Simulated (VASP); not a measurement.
# YIn5Rh (P4/mmm) in VASP: single point with PBEsol

Aim: the single point of YIn5Rh with PBEsol.

Program: VASP 6.6.1. These are calculated values, not measurements. Logs are shortened: lines on timing, memory, paths and dates and some standing lists are left out, and cuts for length are marked.

## Step 1: Starting point

The structure is tetragonal, space group P4/mmm (No. 123). The conventional cell has a = 4.638 Å, b = 4.638 Å, c = 7.443 Å, α = 90.00°, β = 90.00°, γ = 90.00°. Y (site symmetry 4/mmm) is surrounded by 12 In at 3.23 to 3.28 Å. In (site symmetry 2mm) has 2 Rh at 2.75 Å and 1 In at 2.96 Å as nearest neighbours. Around In (site symmetry 4/mmm) lie 8 In at 3.23 Å and 4 Y at 3.28 Å. Rh (site symmetry 4/mmm) has 8 In at 2.75 Å as nearest neighbours.

The cell is a database's computed one.

## Step 2: Single point, PBEsol

Contents of INCAR:

```
PREC = Accurate ; ENCUT = 520
EDIFF = 1E-6 ; ISMEAR = 0
SIGMA = 0.1 ; LREAL = False
LASPH = True ; NELM = 100
ALGO = Fast ; ISIF = 2
LWAVE = False ; LCHARG = False
GGA = PS ; NBANDS = 54
```

Contents of KPOINTS:

```
Automatic mesh
0
Gamma
  4 4 4
```

Contents of POSCAR:

```
YIn5Rh
1.0
    4.6378170800      0.0000000000      0.0000000000
    0.0000000000      4.6378170800      0.0000000000
    0.0000000000      0.0000000000      7.4429290900
Y In Rh
1 5 1
Direct
    0.0000000000      0.0000000000      0.0000000000
    0.0000000000      0.5000000000      0.3014319100
    0.0000000000      0.5000000000      0.6985680900
    0.5000000000      0.0000000000      0.3014319100
    0.5000000000      0.0000000000      0.6985680900
    0.5000000000      0.5000000000      0.0000000000
    0.0000000000      0.0000000000      0.5000000000
```

Potentials or basis: VASP PAW PBE potentials, release 64 (Y_sv, In_d, Rh_pv).

Started as:

```bash
$ cat potpaw_PBE.64/Y_sv/POTCAR potpaw_PBE.64/In_d/POTCAR potpaw_PBE.64/Rh_pv/POTCAR > POTCAR
$ mpirun -np 1 vasp_std > vasp.out
```

OUTCAR:

```text
PREC = Accurate
   ENCUT = 520
   EDIFF = 1E-6
   ISMEAR = 0
   LREAL = False
   LASPH = True
   NELM = 100
   ISIF = 2
   GGA = PS

 ion  position               nearest neighbor table
   1  0.000  0.000  0.000-   2 3.23   3 3.23   4 3.23   5 3.23   2 3.23   3 3.23   4 3.23   5 3.23
                             6 3.28   6 3.28   6 3.28   6 3.28   7 3.72   7 3.72
   2  0.000  0.500  0.301-   7 2.75   7 2.75   3 2.96   1 3.23   1 3.23   6 3.23   6 3.23   4 3.28
                             4 3.28   4 3.28   4 3.28
   3  0.000  0.500  0.699-   7 2.75   7 2.75   2 2.96   1 3.23   1 3.23   6 3.23   6 3.23   5 3.28
                             5 3.28   5 3.28   5 3.28
   4  0.500  0.000  0.301-   7 2.75   7 2.75   5 2.96   1 3.23   6 3.23   1 3.23   6 3.23   2 3.28
                             2 3.28   2 3.28   2 3.28
   5  0.500  0.000  0.699-   7 2.75   7 2.75   4 2.96   1 3.23   6 3.23   1 3.23   6 3.23   3 3.28
                             3 3.28   3 3.28   3 3.28
   6  0.500  0.500  0.000-   2 3.23   3 3.23   4 3.23   5 3.23   4 3.23   5 3.23   2 3.23   3 3.23
                             1 3.28   1 3.28   1 3.28   1 3.28
   7  0.000  0.000  0.500-   2 2.75   3 2.75   4 2.75   5 2.75   2 2.75   3 2.75   4 2.75   5 2.75
                             1 3.72   1 3.72

  LATTYP: Found a simple tetragonal cell.
 ALAT       =     4.6378170800
 C/A-ratio  =     1.6048345507

  Lattice vectors:

 A1 = (   4.6378170800,   0.0000000000,   0.0000000000)
 A2 = (   0.0000000000,   4.6378170800,   0.0000000000)
 A3 = (   0.0000000000,   0.0000000000,   7.4429290900)

Analysis of symmetry for initial positions (statically):
=====================================================================
 Subroutine PRICEL returns:
 Original cell was already a primitive cell.

 Routine SETGRP: Setting up the symmetry group for a
 simple tetragonal supercell.

 Subroutine GETGRP returns: Found 16 space group operations
 (whereof 16 operations were pure point group operations)
 out of a pool of 16 trial point group operations.

The static configuration has the point symmetry D_4h.

Analysis of symmetry for dynamics (positions and initial velocities):
=====================================================================
 Subroutine PRICEL returns:
 Original cell was already a primitive cell.

 Routine SETGRP: Setting up the symmetry group for a
 simple tetragonal supercell.

 Subroutine GETGRP returns: Found 16 space group operations
 (whereof 16 operations were pure point group operations)
 out of a pool of 16 trial point group operations.

The dynamic configuration has the point symmetry D_4h.

 Subroutine INISYM returns: Found 16 space group operations
 (whereof 16 operations are pure point group operations),
 and found     1 'primitive' translations

----------------------------------------------------------------------------------------

                                     Primitive cell

  volume of cell :     160.0925

  direct lattice vectors                    reciprocal lattice vectors
     4.637817080  0.000000000  0.000000000     0.215618681  0.000000000  0.000000000
     0.000000000  4.637817080  0.000000000     0.000000000  0.215618681  0.000000000
     0.000000000  0.000000000  7.442929090     0.000000000  0.000000000  0.134355707

  length of vectors
     4.637817080  4.637817080  7.442929090     0.215618681  0.215618681  0.134355707

  position of ions in fractional coordinates (direct lattice)
     0.000000000  0.000000000  0.000000000
     0.000000000  0.500000000  0.301431910
     0.000000000  0.500000000  0.698568090
     0.500000000  0.000000000  0.301431910
     0.500000000  0.000000000  0.698568090
     0.500000000  0.500000000  0.000000000
     0.000000000  0.000000000  0.500000000

  ion indices of the primitive-cell ions
   primitive index   ion index
                 1           1
                 2           2
                 3           3
                 4           4
                 5           5
                 6           6
                 7           7

----------------------------------------------------------------------------------------

 KPOINTS: Automatic mesh

Automatic generation of k-mesh.
 Grid dimensions read from file:
 generate k-points for:    4    4    4

 Generating k-lattice:

  Cartesian coordinates                     Fractional coordinates (reciprocal lattice)
     0.053904670  0.000000000  0.000000000     0.250000000  0.000000000  0.000000000
     0.000000000  0.053904670  0.000000000     0.000000000  0.250000000  0.000000000
     0.000000000  0.000000000  0.033588927     0.000000000  0.000000000  0.250000000

  Length of vectors
     0.053904670  0.053904670  0.033588927

  Shift w.r.t. Gamma in fractional coordinates (k-lattice)
     0.000000000  0.000000000  0.000000000

 Subroutine IBZKPT returns following result:
 ===========================================

 Found     18 irreducible k-points:

 Following reciprocal coordinates:
            Coordinates               Weight
  0.000000  0.000000  0.000000      1.000000
  0.250000  0.000000  0.000000      4.000000
  0.500000  0.000000  0.000000      2.000000
  0.250000  0.250000  0.000000      4.000000
  0.500000  0.250000  0.000000      4.000000
  0.500000  0.500000  0.000000      1.000000
[... 10 lines left out ...]
  0.500000  0.250000  0.500000      4.000000
  0.500000  0.500000  0.500000      1.000000
   k-points           NKPTS =     18   k-points in BZ     NKDIM =     18   number of bands    NBANDS=     54
   number of dos      NEDOS =    301   number of ions     NIONS =      7
   total plane-waves  NPLWV =  72576
   dimension x,y,z NGX =    36 NGY =   36 NGZ =   56
   dimension x,y,z NGXF=    72 NGYF=   72 NGZF=  112
   ions per type =               1   5   1
   NGX,Y,Z   is equivalent  to a cutoff of  12.90, 12.90, 12.51 a.u.
   NGXF,Y,Z  is equivalent  to a cutoff of  25.81, 25.81, 25.02 a.u.
 SYSTEM =  unknown system
   PREC   = accura    normal or accurate (medium, high low for compatibility)
   ISTART =      0    job   : 0-new  1-cont  2-samecut
   ICHARG =      2    charge: 1-file 2-atom 10-const
   ISPIN  =      1    spin polarized calculation?
   LNONCOLLINEAR =      F non collinear calculations
   LSORBIT =      F    spin-orbit coupling
   LASPH  =      T    aspherical Exc in radial PAW
   ENCUT  =  520.0 eV  38.22 Ry    6.18 a.u.   8.62  8.62 13.84*2*pi/ulx,y,z
   NELM   =    100;   NELMIN=  2; NELMDL= -5     # of ELM steps
   EDIFF  = 0.1E-05   stopping-criterion for ELM
   LREAL  =      F    real-space projection
   EDIFFG = 0.1E-04   stopping-criterion for IOM
   NSW    =      0    number of steps for IOM
   IBRION =     -1    ionic relax: 0-MD 1-quasi-New 2-CG
   NFREE  =      0    steps in history (QN), initial steepest desc. (CG)
   ISIF   =      2    stress and relaxation
   ISYM   =      2    0-nonsym 1-usesym 2-fastsym
   POTIM  = 0.5000    time-step for ionic-motion
   TEBEG  =    0.0;   TEEND  =   0.0 temperature during run
   PSTRESS=    0.0 pullay stress
   NELECT =      91.0000    total number of electrons
   NUPDOWN=      -1.0000    fix difference up-down
   EMIN   =  10.00;   EMAX   =-10.00  energy-range for DOS
   EFERMI =   0.00;   METHOD = LEGACY
   ISMEAR =     0;   SIGMA  =   0.10  broadening in eV -4-tet -1-fermi 0-gaus
   EFERMI_NEDOS =   21; number of points for ismear=-14 and -15
   IALGO  =     68    algorithm
   IMIX   =      4    mixing-type and parameters
     AMIX     =   0.40;   BMIX     =  1.00
     AMIX_MAG =   1.60;   BMIX_MAG =  1.00
  volume/ion in A,a.u.               =      22.87       154.34
  Fermi-wavevector in a.u.,A,eV,Ry     =   1.356120  2.562696 25.021966  1.839063
  Thomas-Fermi vector in A             =   2.483150
   LORBIT       =      0    0 simple, 1 ext, 2 COOP (PROOUT), +10 PAW based schemes
   GGA     = PS    functional components
   LHFCALC =     F    Hartree Fock is set to
   AEXX    =    0.0000 exact exchange contribution
   IVDW    =     0    specifies the selected vdW correction
   LEPSILON=     F    determine dielectric tensor
   LRPA    =     F    only Hartree local field effects (RPA)
 non-spin polarized calculation
 RMM-DIIS sequential band-by-band and
 Gauss-broadening in eV      SIGMA  =   0.10
  energy-cutoff  :      520.00
  volume of cell :      160.09
 maximum number of plane-waves:      4364
 NGX is ok and might be reduce to    36
   NGX = 17   NGY = 17   NGZ = 27

 number of electron      90.9999966 magnetization

 Free energy of the ion-electron system (eV)
  ---------------------------------------------------
  ext. energy  EPLUGINS =         0.00000000
  ---------------------------------------------------
  free energy    TOTEN  =       -33.01854577 eV

  energy without entropy =      -32.99559098  energy(sigma->0) =      -33.00706837

 E-fermi :   7.8348     XC(G=0): -10.9990

 val. band max:        7.8233045812   @ k =   0.2500   0.2500   0.2500
 cond. band min:       7.8420230366   @ k =   0.5000   0.0000   0.2500
 fundamental gap:      0.0187184554
 Fermi energy:         7.8347795537

 k-point     1 :       0.0000    0.0000    0.0000
  band No.  band energies     occupation
      1     -38.1015      2.00000
      2     -38.1015      2.00000
      3     -38.0435      2.00000
      4     -34.8113      2.00000
      5     -14.8830      2.00000
      6     -14.8754      2.00000
[... 46 lines left out ...]
     53      11.0023      0.00000
     54      11.7049      0.00000

 k-point     2 :       0.2500    0.0000    0.0000
  band No.  band energies     occupation
      1     -38.1018      2.00000
      2     -38.1015      2.00000
      3     -38.0433      2.00000
      4     -34.8110      2.00000
      5     -14.8917      2.00000
      6     -14.8818      2.00000
[... 46 lines left out ...]
     53      11.3006      0.00000
     54      11.3951      0.00000
[... 853 lines left out ...]
     53      11.5851      0.00000
     54      11.8703      0.00000

 k-point    18 :       0.5000    0.5000    0.5000
  band No.  band energies     occupation
      1     -38.1021      2.00000
      2     -38.1021      2.00000
      3     -38.0429      2.00000
      4     -34.8099      2.00000
      5     -14.9006      2.00000
      6     -14.9006      2.00000
[... 46 lines left out ...]
     53      11.2335      0.00000
     54      12.9373      0.00000

------------------------ aborting loop because EDIFF is reached ----------------------------------------

  FORCE on cell =-STRESS in cart. coord.  units (eV):
  Direction    XX          YY          ZZ          XY          YZ          ZX
  --------------------------------------------------------------------------------------
  -------------------------------------------------------------------------------------
  Total       -2.3083185     -2.3083185     -1.8176442      0.0000000      0.0000000      0.0000000
  in kB      -23.1012349    -23.1012349    -18.1906550      0.0000000      0.0000000      0.0000000
  external PRESSURE =     -21.4643749 kB  Pullay stress =       0.0000000 kB

 VOLUME and BASIS-vectors are now :
 -----------------------------------------------------------------------------
  energy-cutoff  :      520.00
  volume of cell :      160.09
      direct lattice vectors                 reciprocal lattice vectors
     4.637817080  0.000000000  0.000000000     0.215618681  0.000000000  0.000000000
     0.000000000  4.637817080  0.000000000     0.000000000  0.215618681  0.000000000
     0.000000000  0.000000000  7.442929090     0.000000000  0.000000000  0.134355707

 POSITION                                       TOTAL-FORCE (eV/Angst)
 -----------------------------------------------------------------------------------
      0.00000      0.00000      0.00000         0.000000      0.000000     -0.000000
      0.00000      2.31891      2.24354         0.000000      0.000000     -0.048952
      0.00000      2.31891      5.19939        -0.000000      0.000000      0.048952
      2.31891      0.00000      2.24354        -0.000000     -0.000000     -0.048952
      2.31891      0.00000      5.19939         0.000000      0.000000      0.048952
      2.31891      2.31891      0.00000         0.000000      0.000000     -0.000000
      0.00000      0.00000      3.72146         0.000000      0.000000     -0.000000
 -----------------------------------------------------------------------------------
    total drift:                                0.000000      0.000000      0.000000

  FREE ENERGIE OF THE ION-ELECTRON SYSTEM (eV)
  ---------------------------------------------------
  free  energy   TOTEN  =       -33.0185457662 eV

  energy  without entropy=      -32.9955909825  energy(sigma->0) =      -33.00706837
```

It took 6 min on 1 thread of Intel Xeon Platinum 8259CL at 2.50GHz (Skylake/Cascade Lake), shared host; peak memory 0.35 GiB.

What came out:

```
Free energy            : -33.0185 eV
Pressure               : -2.1 GPa
Largest force          : 0.049 eV/Å
Band gap on the k mesh : none (metal or under the smearing width)
```

Forces on the atoms (eV/Å):
```
Y    0.000  0.000  0.000
In   0.000  0.000 -0.049
In   0.000  0.000  0.049
In   0.000  0.000 -0.049
In   0.000  0.000  0.049
In   0.000  0.000  0.000
Rh   0.000  0.000  0.000
```

Levels at points of the mesh, in eV from the Fermi level:
| k point | band 43 | band 44 | band 45 | band 46 | band 47 | band 48 |
| --- | --- | --- | --- | --- | --- | --- |
| (0.00, 0.00, 0.00) | -1.71 | -0.66 | 0.70 | 0.70 | 1.32 | 1.66 |
| (0.50, 0.00, 0.00) | -1.68 | -0.89 | 0.64 | 0.92 | 1.22 | 1.79 |
| (0.50, 0.50, 0.00) | -2.17 | -1.90 | -1.77 | -1.19 | -1.19 | 0.36 |
| (0.00, 0.00, 0.50) | -1.63 | -1.08 | 0.07 | 0.07 | 0.25 | 2.01 |
| (0.50, 0.00, 0.50) | -1.27 | -1.04 | -0.32 | 0.24 | 0.53 | 1.26 |
| (0.50, 0.50, 0.50) | -1.92 | -1.76 | -1.16 | -0.72 | -0.72 | 0.85 |

Caveat: the PAW data sets were made with another functional, which shifts forces and pressure a little.
